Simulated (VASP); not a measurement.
# LiMg (P4/mmm) in VASP: further runs, part 3 of 3

VASP 6.6.1.

## (5) Single point, PBEsol (strain -0.050 along x and y, +0.025 along z, atoms carried along)

Contents of INCAR:

```
PREC = Accurate
ENCUT = 520
EDIFF = 1E-6
ISMEAR = 0
SIGMA = 0.15
LREAL = F
LASPH = T
NELM = 100
ALGO = Normal
ISIF = 2
LWAVE = F
LCHARG = T
GGA = PS
LELF = T
LVHAR = T
NBANDS = 10
```

Contents of KPOINTS:

```
regular mesh
0
Gamma
  14 14 14
```

Contents of POSCAR:

```
LiMg
1.0
    3.2092757500      0.0000000000      0.0000000000
    0.0000000000      3.2092757500      0.0000000000
    0.0000000000      0.0000000000      3.6414252500
Li Mg
1 1
Direct
    0.0000000000      0.0000000000      0.0000000000
    0.5000000000      0.5000000000      0.5000000000
```

Potentials or basis: VASP PAW PBE potentials, release 64 (Li_sv, Mg).

Command:

```bash
> cat potpaw_PBE.64/Li_sv/POTCAR potpaw_PBE.64/Mg/POTCAR > POTCAR
> mpirun -np 1 vasp_std > vasp.out
```

OUTCAR:

```text
PREC = Accurate
   ENCUT = 520
   EDIFF = 1E-6
   ISMEAR = 0
   LREAL = F
   LASPH = T
   NELM = 100
   ISIF = 2
   GGA = PS

 ion  position               nearest neighbor table
   1  0.000  0.000  0.000-   2 2.91   2 2.91   2 2.91   2 2.91   2 2.91   2 2.91   2 2.91   2 2.91

   2  0.500  0.500  0.500-   1 2.91   1 2.91   1 2.91   1 2.91   1 2.91   1 2.91   1 2.91   1 2.91

  LATTYP: Found a simple tetragonal cell.
 ALAT       =     3.2092757500
 C/A-ratio  =     1.1346563940

  Lattice vectors:

 A1 = (   3.2092757500,   0.0000000000,   0.0000000000)
 A2 = (   0.0000000000,   3.2092757500,   0.0000000000)
 A3 = (   0.0000000000,   0.0000000000,   3.6414252500)

Analysis of symmetry for initial positions (statically):
=====================================================================
 Subroutine PRICEL returns:
 Original cell was already a primitive cell.

 Routine SETGRP: Setting up the symmetry group for a
 simple tetragonal supercell.

 Subroutine GETGRP returns: Found 16 space group operations
 (whereof 16 operations were pure point group operations)
 out of a pool of 16 trial point group operations.

The static configuration has the point symmetry D_4h.

Analysis of symmetry for dynamics (positions and initial velocities):
=====================================================================
 Subroutine PRICEL returns:
 Original cell was already a primitive cell.

 Routine SETGRP: Setting up the symmetry group for a
 simple tetragonal supercell.

 Subroutine GETGRP returns: Found 16 space group operations
 (whereof 16 operations were pure point group operations)
 out of a pool of 16 trial point group operations.

The dynamic configuration has the point symmetry D_4h.

 Subroutine INISYM returns: Found 16 space group operations
 (whereof 16 operations are pure point group operations),
 and found     1 'primitive' translations

----------------------------------------------------------------------------------------

                                     Primitive cell

  volume of cell :      37.5047

  direct lattice vectors                    reciprocal lattice vectors
     3.209275750  0.000000000  0.000000000     0.311596783  0.000000000  0.000000000
     0.000000000  3.209275750  0.000000000     0.000000000  0.311596783  0.000000000
     0.000000000  0.000000000  3.641425250     0.000000000  0.000000000  0.274617748

  length of vectors
     3.209275750  3.209275750  3.641425250     0.311596783  0.311596783  0.274617748

  position of ions in fractional coordinates (direct lattice)
     0.000000000  0.000000000  0.000000000
     0.500000000  0.500000000  0.500000000

  ion indices of the primitive-cell ions
   primitive index   ion index
                 1           1
                 2           2

----------------------------------------------------------------------------------------

 KPOINTS: regular mesh

Automatic generation of k-mesh.
 Grid dimensions read from file:
 generate k-points for:   14   14   14

 Generating k-lattice:

  Cartesian coordinates                     Fractional coordinates (reciprocal lattice)
     0.022256913  0.000000000  0.000000000     0.071428571  0.000000000  0.000000000
     0.000000000  0.022256913  0.000000000     0.000000000  0.071428571  0.000000000
     0.000000000  0.000000000  0.019615553     0.000000000  0.000000000  0.071428571
[... 40 lines left out ...]
   number of dos      NEDOS =    301   number of ions     NIONS =      2
   total plane-waves  NPLWV =  16128
   dimension x,y,z NGX =    24 NGY =   24 NGZ =   28
   dimension x,y,z NGXF=    48 NGYF=   48 NGZF=   56
   ions per type =               1   1
   NGX,Y,Z   is equivalent  to a cutoff of  12.43, 12.43, 12.78 a.u.
   NGXF,Y,Z  is equivalent  to a cutoff of  24.86, 24.86, 25.57 a.u.
 SYSTEM =  unknown system
   PREC   = accura    normal or accurate (medium, high low for compatibility)
   ISTART =      0    job   : 0-new  1-cont  2-samecut
   ICHARG =      2    charge: 1-file 2-atom 10-const
   ISPIN  =      1    spin polarized calculation?
   LNONCOLLINEAR =      F non collinear calculations
   LSORBIT =      F    spin-orbit coupling
   LASPH  =      T    aspherical Exc in radial PAW
   ENCUT  =  520.0 eV  38.22 Ry    6.18 a.u.   5.97  5.97  6.77*2*pi/ulx,y,z
   NELM   =    100;   NELMIN=  2; NELMDL= -5     # of ELM steps
   EDIFF  = 0.1E-05   stopping-criterion for ELM
   LREAL  =      F    real-space projection
   EDIFFG = 0.1E-04   stopping-criterion for IOM
   NSW    =      0    number of steps for IOM
   IBRION =     -1    ionic relax: 0-MD 1-quasi-New 2-CG
   NFREE  =      0    steps in history (QN), initial steepest desc. (CG)
   ISIF   =      2    stress and relaxation
   ISYM   =      2    0-nonsym 1-usesym 2-fastsym
   POTIM  = 0.5000    time-step for ionic-motion
   TEBEG  =    0.0;   TEEND  =   0.0 temperature during run
   PSTRESS=    0.0 pullay stress
   NELECT =       5.0000    total number of electrons
   NUPDOWN=      -1.0000    fix difference up-down
   EMIN   =  10.00;   EMAX   =-10.00  energy-range for DOS
   EFERMI =   0.00;   METHOD = LEGACY
   ISMEAR =     0;   SIGMA  =   0.15  broadening in eV -4-tet -1-fermi 0-gaus
   EFERMI_NEDOS =   21; number of points for ismear=-14 and -15
   IALGO  =     38    algorithm
   IMIX   =      4    mixing-type and parameters
     AMIX     =   0.40;   BMIX     =  1.00
     AMIX_MAG =   1.60;   BMIX_MAG =  1.00
  volume/ion in A,a.u.               =      18.75       126.55
  Fermi-wavevector in a.u.,A,eV,Ry     =   0.836315  1.580405  9.516215  0.699422
  Thomas-Fermi vector in A             =   1.950019
   LORBIT       =      0    0 simple, 1 ext, 2 COOP (PROOUT), +10 PAW based schemes
   GGA     = PS    functional components
   LHFCALC =     F    Hartree Fock is set to
   AEXX    =    0.0000 exact exchange contribution
   IVDW    =     0    specifies the selected vdW correction
   LEPSILON=     F    determine dielectric tensor
   LRPA    =     F    only Hartree local field effects (RPA)
 non-spin polarized calculation
 Gauss-broadening in eV      SIGMA  =   0.15
  energy-cutoff  :      520.00
  volume of cell :       37.50
 maximum number of plane-waves:      1028
 NGX is ok and might be reduce to    24
   NGX = 11   NGY = 11   NGZ = 13

 number of electron       4.9999994 magnetization

 Free energy of the ion-electron system (eV)
  ---------------------------------------------------
  ext. energy  EPLUGINS =         0.00000000
  ---------------------------------------------------
  free energy    TOTEN  =        -3.78596579 eV

  energy without entropy =       -3.77561985  energy(sigma->0) =       -3.78079282

 E-fermi :   2.0837     XC(G=0):  -8.2820

 val. band max:        2.0742114261   @ k =   0.5000   0.3571   0.2857
 cond. band min:       2.0902376617   @ k =   0.3571   0.1429   0.1429
 fundamental gap:      0.0160262356
 Fermi energy:         2.0836538754

 k-point     1 :       0.0000    0.0000    0.0000
  band No.  band energies     occupation
      1     -43.2839      2.00000
      2      -3.6816      2.00000
      3       5.4761      0.00000
      4       7.1831      0.00000
      5       8.5289      0.00000
      6       8.5289      0.00000
      7       8.9393      0.00000
      8      14.9305      0.00000
      9      18.3494      0.00000
     10      18.4378      0.00000
[... 287 lines left out ...]
 k-point    24 :       0.3571    0.2143    0.0000
  band No.  band energies     occupation
      1     -43.2791      2.00000
      2      -1.4812      2.00000
      3       2.2025      0.26251
      4       6.1387      0.00000
      5       7.7460      0.00000
      6       9.8593      0.00000
      7      10.7251      0.00000
      8      11.7516      0.00000
      9      13.6659      0.00000
     10      15.5468      0.00000

 [... further k-points ...]

------------------------ aborting loop because EDIFF is reached ----------------------------------------

  FORCE on cell =-STRESS in cart. coord.  units (eV):
  Direction    XX          YY          ZZ          XY          YZ          ZX
  --------------------------------------------------------------------------------------
  -------------------------------------------------------------------------------------
  Total        0.5452549      0.5452549      0.2300710      0.0000000     -0.0000000      0.0000000
  in kB       23.2929613     23.2929613      9.8284931      0.0000000     -0.0000000      0.0000000
  external PRESSURE =      18.8048052 kB  Pullay stress =       0.0000000 kB

 VOLUME and BASIS-vectors are now :
 -----------------------------------------------------------------------------
  energy-cutoff  :      520.00
  volume of cell :       37.50
      direct lattice vectors                 reciprocal lattice vectors
     3.209275750  0.000000000  0.000000000     0.311596783  0.000000000  0.000000000
     0.000000000  3.209275750  0.000000000     0.000000000  0.311596783  0.000000000
     0.000000000  0.000000000  3.641425250     0.000000000  0.000000000  0.274617748

 POSITION                                       TOTAL-FORCE (eV/Angst)
 -----------------------------------------------------------------------------------
      0.00000      0.00000      0.00000         0.000000      0.000000      0.000000
      1.60464      1.60464      1.82071         0.000000      0.000000      0.000000
 -----------------------------------------------------------------------------------
    total drift:                                0.000000      0.000000      0.000000

  FREE ENERGIE OF THE ION-ELECTRON SYSTEM (eV)
  ---------------------------------------------------
  free  energy   TOTEN  =        -3.7859657937 eV

  energy  without entropy=       -3.7756198470  energy(sigma->0) =       -3.78079282
```

It took 52 s on 1 thread of Intel Xeon Platinum 8259CL at 2.50GHz (Skylake/Cascade Lake), shared host; peak memory 0.23 GiB.

What came out:

```
Free energy            : -3.7860 eV
Band gap on the k mesh : none (metal or under the smearing width)
```

Caveat: the cutoff is under 1.25 times the usual one of these potentials, so pressure, stress and relaxed cells hold a basis-set (Pulay) error; the PAW data sets were made with another functional, which shifts forces and pressure a little.

## (6) Overview

```tsv
cell	gap on the mesh (eV)
strain -0.050 along x and y, -0.050 along z, atoms carried along	none
strain -0.050 along x and y, +0.000 along z, atoms carried along	none
strain -0.025 along x and y, -0.050 along z, atoms carried along	none
strain -0.050 along x and y, +0.025 along z, atoms carried along	none
```

Alike in all rows: task single point; level PBEsol; potentials or basis VASP PAW PBE potentials, release 64 (Li_sv, Mg); no spin polarisation; k mesh 14 × 14 × 14; cutoff (eV) 520; smearing gaussian 0.15 eV.

Caveats: the cutoff is under 1.25 times the usual one of these potentials, so pressure, stress and relaxed cells hold a basis-set (Pulay) error; the PAW data sets were made with another functional, which shifts forces and pressure a little.

Absolute energies hang on the potentials; compare differences alone.
